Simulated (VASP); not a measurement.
# Au (Gold): energy above the lowest point against volume scale, fitted and tested on a withheld row

The database entry behind the starting cell differs from later determinations by our own check (about 0.15 % short), so it need not match the best structure at ambient conditions.

System: Au (Gold), 1 Au in the cell, space group Fm-3m. From the study “Au (Gold): structure and properties in VASP”.

Method: PBEsol; plane waves and PAW (Au) (VASP 6.6.1). Settings shared by all rows: PAW datasets (Au), PAW release PBE 64, 9×9×9 k-mesh, ENCUT 400 eV, ISMEAR 1, SIGMA 0.2 eV. Measured elastic constants soften with temperature, which the static lattice leaves out. The k-sampling is coarse for a metal, so the Fermi level, pressures and the shape of the cell carry errors. All values are for a static lattice at zero temperature.

Results; the value marked ? is withheld:

```csv
volume scale,energy above the lowest point (meV/atom)
0.94,39.72
0.96,16.99
0.98,4.05
1,0.00
1.02,3.70
1.04,13.75
1.06,?
```

**Question.** Fit the rows given and predict the energy above the lowest point at volume scale = 1.06.

**Law.** Energy against volume follows the Birch–Murnaghan form, which is a polynomial in the Eulerian strain: third order, a cubic in t = (V/1)^(−2/3) − 1. In symbols, E = c0 + c1 t + c2 t² + c3 t³, with energy above the lowest point in meV/atom.

**Fit.** Least squares on 6 rows gives c0 = 0.054486, c1 = 5.5077, c2 = 21365 and c3 = 20998.5.

```csv
volume scale,t,computed,fit,computed − fit
0.94,0.042113,39.72,39.745,-0.025
0.96,0.027588,16.99,16.909,0.081
0.98,0.01356,4.05,4.110,-0.060
1,0,0.00,0.054,-0.054
1.02,-0.013115,3.70,3.610,0.090
1.04,-0.025808,13.75,13.782,-0.032
```

The slope vanishes at t = -1.29e-4, so the minimum lies at V = 1 × (1 + t)^(−3/2) = 1.

**Prediction.** At volume scale = 1.06, t = -0.038101, so the law predicts 29.699 meV/atom. The computed value is 29.43 meV/atom, 0.269 below the prediction. The row lies beyond the fitted rows, so this is an extrapolation. The miss is 4.3 times the rms residual of the fit, 0.062.

Wall times of the underlying runs (VASP, SCF, PBEsol, Au, 1 atom, k-mesh 9×9×9, cutoff 400 eV): 2 runs, 1.8 to 2 s each, on 2 MPI ranks of Intel Xeon 6975P-C (Granite Rapids), shared host.

[Lines on the potential files, build, host, timing and source positions are cut from VASP's logs without a mark.]

[Logs are printed without paths, hosts, clocks, repeated set-up lines and the standing remarks that a program may print on its own settings, such as how far it seeks lower states.]

[Hosts, paths, dates, database ids (printed as entryN), source tags and the programs' standing remarks are cut or masked in the printed files.]

[A measured line is paired with the nearest computed mode of its activity, which favours agreement.]

[In band tables of VASP the shares of atoms and orbitals are scaled to a sum of 1 inside the atoms' spheres.]
